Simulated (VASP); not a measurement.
# TeAs in VASP: notebook, part 2 of 2

VASP 6.6.1. The steps go on from the part before.

## (3) Single point, PBEsol+D3(BJ) (strain -0.025 along x and y, +0.000 along z)

File INCAR:

```
SYSTEM = TeAs
  PREC = Accurate
  ENCUT = 500
  EDIFF = 1E-6
  ISMEAR = 0
  SIGMA = 0.15
  LREAL = .False.
  LASPH = .True.
  NELM = 120
  ALGO = Normal
  ISIF = 2
  LWAVE = .False.
  LCHARG = .False.
  GGA = PS
  IVDW = 12
  NBANDS = 12
  GGA_COMPAT = .False.
```

File KPOINTS:

```
regular mesh
0
Gamma
  14 14 14
  0 0 0
```

File POSCAR:

```
TeAs
1.0
    0.0000000000      2.8934753250      2.9676670000
    2.8934753250      0.0000000000      2.9676670000
    2.8934753250      2.8934753250      0.0000000000
Te As
1 1
Direct
    0.5000000000      0.5000000000      0.5000000000
    0.0000000000      0.0000000000      0.0000000000
```

Potentials or basis: VASP PAW PBE potentials, release 64 (Te, As).

Started as:

```console
cat potpaw_PBE.64/Te/POTCAR potpaw_PBE.64/As/POTCAR > POTCAR
mpirun -np 1 vasp_std > vasp.out
```

OUTCAR:

```text
SYSTEM = TeAs
   PREC = Accurate
   ENCUT = 500
   EDIFF = 1E-6
   ISMEAR = 0
   LREAL = .False.
   LASPH = .True.
   NELM = 120
   ISIF = 2
   GGA = PS
   IVDW = 12
 IVDW          = 12

 ion  position               nearest neighbor table
   1  0.500  0.500  0.500-   2 2.89   2 2.89   2 2.89   2 2.89   2 2.97   2 2.97
   2  0.000  0.000  0.000-   1 2.89   1 2.89   1 2.89   1 2.89   1 2.97   1 2.97

  LATTYP: Found a body centered tetragonal cell.
 ALAT       =     4.0919920470
 C/A-ratio  =     1.4504754486

  Lattice vectors:

 A1 = (  -2.8934753250,   0.0000000000,   2.9676670000)
 A2 = (   2.8934753250,   0.0000000000,   2.9676670000)
 A3 = (   0.0000000000,   2.8934753250,  -2.9676670000)

Analysis of symmetry for initial positions (statically):
=====================================================================
 Subroutine PRICEL returns:
 Original cell was already a primitive cell.

 Routine SETGRP: Setting up the symmetry group for a
 body centered tetragonal supercell.

 Subroutine GETGRP returns: Found 16 space group operations
 (whereof 16 operations were pure point group operations)
 out of a pool of 16 trial point group operations.

The static configuration has the point symmetry D_4h.

Analysis of symmetry for dynamics (positions and initial velocities):
=====================================================================
 Subroutine PRICEL returns:
 Original cell was already a primitive cell.

 Routine SETGRP: Setting up the symmetry group for a
 body centered tetragonal supercell.

 Subroutine GETGRP returns: Found 16 space group operations
 (whereof 16 operations were pure point group operations)
 out of a pool of 16 trial point group operations.

The dynamic configuration has the point symmetry D_4h.

 Subroutine INISYM returns: Found 16 space group operations
 (whereof 16 operations are pure point group operations),
 and found     1 'primitive' translations

----------------------------------------------------------------------------------------

                                     Primitive cell

  volume of cell :      49.6918

[... 118 lines left out ...]
   LRPA    =     F    only Hartree local field effects (RPA)
 non-spin polarized calculation
 Gauss-broadening in eV      SIGMA  =   0.15
  energy-cutoff  :      500.00
  volume of cell :       49.69
 maximum number of plane-waves:      1291
   NGX = 15   NGY = 15   NGZ = 15

 number of electron      11.0000000 magnetization

 Free energy of the ion-electron system (eV)
  ---------------------------------------------------
  ext. energy  EPLUGINS =         0.00000000
  ---------------------------------------------------
  free energy    TOTEN  =        -8.49739217 eV

  energy without entropy =       -8.48770291  energy(sigma->0) =       -8.49254754

 E-fermi :   6.8772     XC(G=0): -10.1346

 val. band max:        6.8771296559   @ k =  -0.2857   0.5000   0.2143
 cond. band min:       6.8785872711   @ k =  -0.2857   0.1429   0.4286
 fundamental gap:      0.0014576152
 Fermi energy:         6.8772186249

 k-point     1 :       0.0000    0.0000    0.0000
  band No.  band energies     occupation
      1      -7.7342      2.00000
      2       0.1315      2.00000
      3       4.0682      2.00000
      4       4.0682      2.00000
      5       4.4935      2.00000
      6       8.8666      0.00000
      7       9.5894      0.00000
      8       9.5894      0.00000
      9      11.5443      0.00000
     10      11.7955      0.00000
     11      11.7955      0.00000
     12      13.6247      0.00000
[... 331 lines left out ...]
 k-point    24 :       0.2857    0.1429    0.0000
  band No.  band energies     occupation
      1      -6.9294      2.00000
      2      -1.7555      2.00000
      3       3.4145      2.00000
      4       3.5851      2.00000
      5       4.5893      2.00000
      6       7.0772      0.05940
      7       9.1630      0.00000
      8       9.3461      0.00000
      9      10.6522      0.00000
     10      14.0052      0.00000
     11      14.2312      0.00000
     12      15.8880      0.00000

 [... further k-points ...]

------------------------ aborting loop because EDIFF is reached ----------------------------------------

 Edisp (eV)   -0.85909

 E8    (eV) :    -0.5697

  FORCE on cell =-STRESS in cart. coord.  units (eV):
  Direction    XX          YY          ZZ          XY          YZ          ZX
  --------------------------------------------------------------------------------------
  -------------------------------------------------------------------------------------
  Total      -0.36957    -0.36957    -1.32962     0.00000     0.00000    -0.00000
  in kB     -11.91591   -11.91591   -42.87013     0.00000     0.00000    -0.00000
  external pressure =      -22.23 kB  Pullay stress =        0.00 kB

 VOLUME and BASIS-vectors are now :
 -----------------------------------------------------------------------------
  energy-cutoff  :      500.00
  volume of cell :       49.69
      direct lattice vectors                 reciprocal lattice vectors
     0.000000000  2.893475325  2.967667000    -0.172802580  0.172802580  0.168482515
     2.893475325  0.000000000  2.967667000     0.172802580 -0.172802580  0.168482515
     2.893475325  2.893475325  0.000000000     0.172802580  0.172802580 -0.168482515

 POSITION                                       TOTAL-FORCE (eV/Angst)
 -----------------------------------------------------------------------------------
      2.89348      2.89348      2.96767         0.000000      0.000000     -0.000000
      0.00000      0.00000      0.00000        -0.000000     -0.000000      0.000000
 -----------------------------------------------------------------------------------
    total drift:                               -0.000000     -0.000000      0.000000

  FREE ENERGIE OF THE ION-ELECTRON SYSTEM (eV)
  ---------------------------------------------------
  free  energy   TOTEN  =        -9.3564793935 eV

  energy  without entropy=       -9.3467901283  energy(sigma->0) =       -9.35163476
```

OSZICAR:

```text
N       E                     dE             d eps       ncg     rms          rms(c)
DAV:   1     0.279655109979E+02    0.27966E+02   -0.41892E+03  5856   0.709E+02
DAV:   2    -0.691015085909E+01   -0.34876E+02   -0.33135E+02  7980   0.112E+02
DAV:   3    -0.850614618764E+01   -0.15960E+01   -0.15810E+01  7340   0.235E+01
DAV:   4    -0.852139504546E+01   -0.15249E-01   -0.15246E-01  6780   0.280E+00
DAV:   5    -0.852163050101E+01   -0.23546E-03   -0.23545E-03  7340   0.365E-01    0.861E+00
DAV:   6    -0.849846679008E+01    0.23164E-01   -0.84399E-02  6600   0.107E+00    0.518E+00
DAV:   7    -0.849794360042E+01    0.52319E-03   -0.22363E-02  7036   0.687E-01    0.978E-01
DAV:   8    -0.849737728499E+01    0.56632E-03   -0.48470E-03  6468   0.322E-01    0.184E-01
DAV:   9    -0.849739280488E+01   -0.15520E-04   -0.32307E-04  7228   0.119E-01    0.455E-02
DAV:  10    -0.849739217429E+01    0.63058E-06   -0.73982E-06  7032   0.187E-02
   1 F= -.93564794E+01 E0= -.93516348E+01  d E =-.968927E-02
```

stdout:

```text
POSCAR found type information on POSCAR TeAs
 POSCAR found :  2 types and       2 ions
 scaLAPACK will be used
 -----------------------------------------------------------------------------
|                                                                             |
|                                                                             |
|     You enforced a specific xc type in the INCAR file but a different       |
|     I HOPE YOU KNOW WHAT YOU ARE DOING!                                     |
|                                                                             |
 -----------------------------------------------------------------------------

 LDA part: xc-table for (Slater+PW92), standard interpolation
 POSCAR, INCAR and KPOINTS ok, starting setup
 FFT: planning ... GRIDC
 FFT: planning ... GRID_SOFT
 FFT: planning ... GRID
 WAVECAR not read
 entering main loop
```

Wall time 83 s (1 thread of Intel Xeon 8481C, shared host); peak memory 0.3 GiB.

Results:

- Free energy: -9.3565 eV
- Pressure: -2.2 GPa
- Band gap on the k mesh: zero (an odd number of electrons rules out a gap without spin polarisation)
- Dispersion energy per atom: -0.430 eV

Stress tensor (GPa, compression positive):
```
-1.19  0.00  0.00
 0.00 -1.19  0.00
 0.00  0.00 -4.29
```

Caveat: the cell differs from its parent crystal (strain -0.025 along x and y, +0.000 along z); the PAW data sets were made with another functional, which shifts forces and pressure a little; spin-orbit coupling is left out, which moves the levels of the heavy elements; an odd number of electrons without spin polarisation forces a metal; a magnetic or distorted state may lie lower.

## (4) Single point, PBEsol+D3(BJ) (strain -0.025 along x and y, +0.025 along z)

File INCAR:

```
ALGO = Normal
EDIFF = 1E-6
ENCUT = 500
GGA = PS
GGA_COMPAT = F
ISIF = 2
ISMEAR = 0
IVDW = 12
LASPH = T
LCHARG = F
LREAL = F
LWAVE = F
NBANDS = 12
NELM = 120
PREC = Accurate
SIGMA = 0.15
```

File KPOINTS:

```
k-points
0
Gamma
  14 14 14
```

File POSCAR:

```
TeAs
1.0
    0.0000000000      2.8934753250      3.0418586750
    2.8934753250      0.0000000000      3.0418586750
    2.8934753250      2.8934753250      0.0000000000
Te As
1 1
Direct
    0.5000000000      0.5000000000      0.5000000000
    0.0000000000      0.0000000000      0.0000000000
```

Started as:

```console
cat potpaw_PBE.64/Te/POTCAR potpaw_PBE.64/As/POTCAR > POTCAR
mpirun -np 1 vasp_std > vasp.out
```

It took 42 s on 1 thread of Intel Xeon 8481C, shared host; peak memory 0.31 GiB.

It converged, with:

* Free energy: -9.3113 eV
* Pressure: -3.6 GPa
* Band gap on the k mesh: zero (an odd number of electrons rules out a gap without spin polarisation)
* Dispersion energy per atom: -0.419 eV

Stress tensor (GPa, compression positive):
```
-1.73  0.00  0.00
 0.00 -1.73  0.00
 0.00  0.00 -7.22
```

Levels at points of the mesh, in eV from the Fermi level:
| k point | band 1 | band 2 | band 3 | band 4 | band 5 | band 6 | band 7 | band 8 | band 9 | band 10 |
| --- | --- | --- | --- | --- | --- | --- | --- | --- | --- | --- |
| (0.00, 0.00, 0.00) | -14.41 | -6.85 | -2.86 | -2.86 | -2.05 | 1.51 | 2.88 | 2.88 | 4.58 | 5.07 |
| (0.50, 0.00, 0.00) | -11.97 | -11.41 | -1.84 | -1.64 | -1.32 | -1.20 | -1.17 | -0.46 | 8.42 | 8.82 |
| (0.50, 0.50, 0.00) | -12.45 | -9.03 | -6.50 | -4.45 | -4.45 | 2.09 | 4.38 | 4.38 | 5.40 | 9.21 |
| (0.50, 0.00, 0.50) | -11.84 | -9.70 | -6.69 | -4.93 | -4.18 | 2.01 | 3.51 | 4.86 | 6.26 | 9.13 |

Caveat: the cell differs from its parent crystal (strain -0.025 along x and y, +0.025 along z); the stress differs along the axes, from -7 to -2 GPa; the PAW data sets were made with another functional, which shifts forces and pressure a little; spin-orbit coupling is left out, which moves the levels of the heavy elements; an odd number of electrons without spin polarisation forces a metal; a magnetic or distorted state may lie lower.

## (5) Overview

```tsv
cell	gap on the mesh (eV)	pressure (GPa)
a = 4.407 Å, angles 60.0°, 2 atoms	none	-10.7
a = 4.145, b = 4.145, c = 4.092 Å, angles 60.4, 60.4, 59.2°, 2 atoms	none	-2.2
a = 4.198, b = 4.198, c = 4.092 Å, angles 60.8, 60.8, 58.3°, 2 atoms	none	-3.6
```

Alike in all rows: task single point; level PBEsol+D3(BJ); potentials or basis VASP PAW PBE potentials, release 64 (Te, As); no spin polarisation; k mesh 14 × 14 × 14; cutoff (eV) 500; smearing gaussian 0.15 eV.

Caveats: the PAW data sets were made with another functional, which shifts forces and pressure a little; spin-orbit coupling is left out, which moves the levels of the heavy elements; an odd number of electrons without spin polarisation forces a metal; a magnetic or distorted state may lie lower; the cell stands under tension (at least some runs); the stress differs along the axes, from -7 to -2 GPa (at least some runs).

Absolute energies hang on the potentials; compare differences alone.

The gap in the log of VASP goes by the Fermi energy; the results here count the filled bands.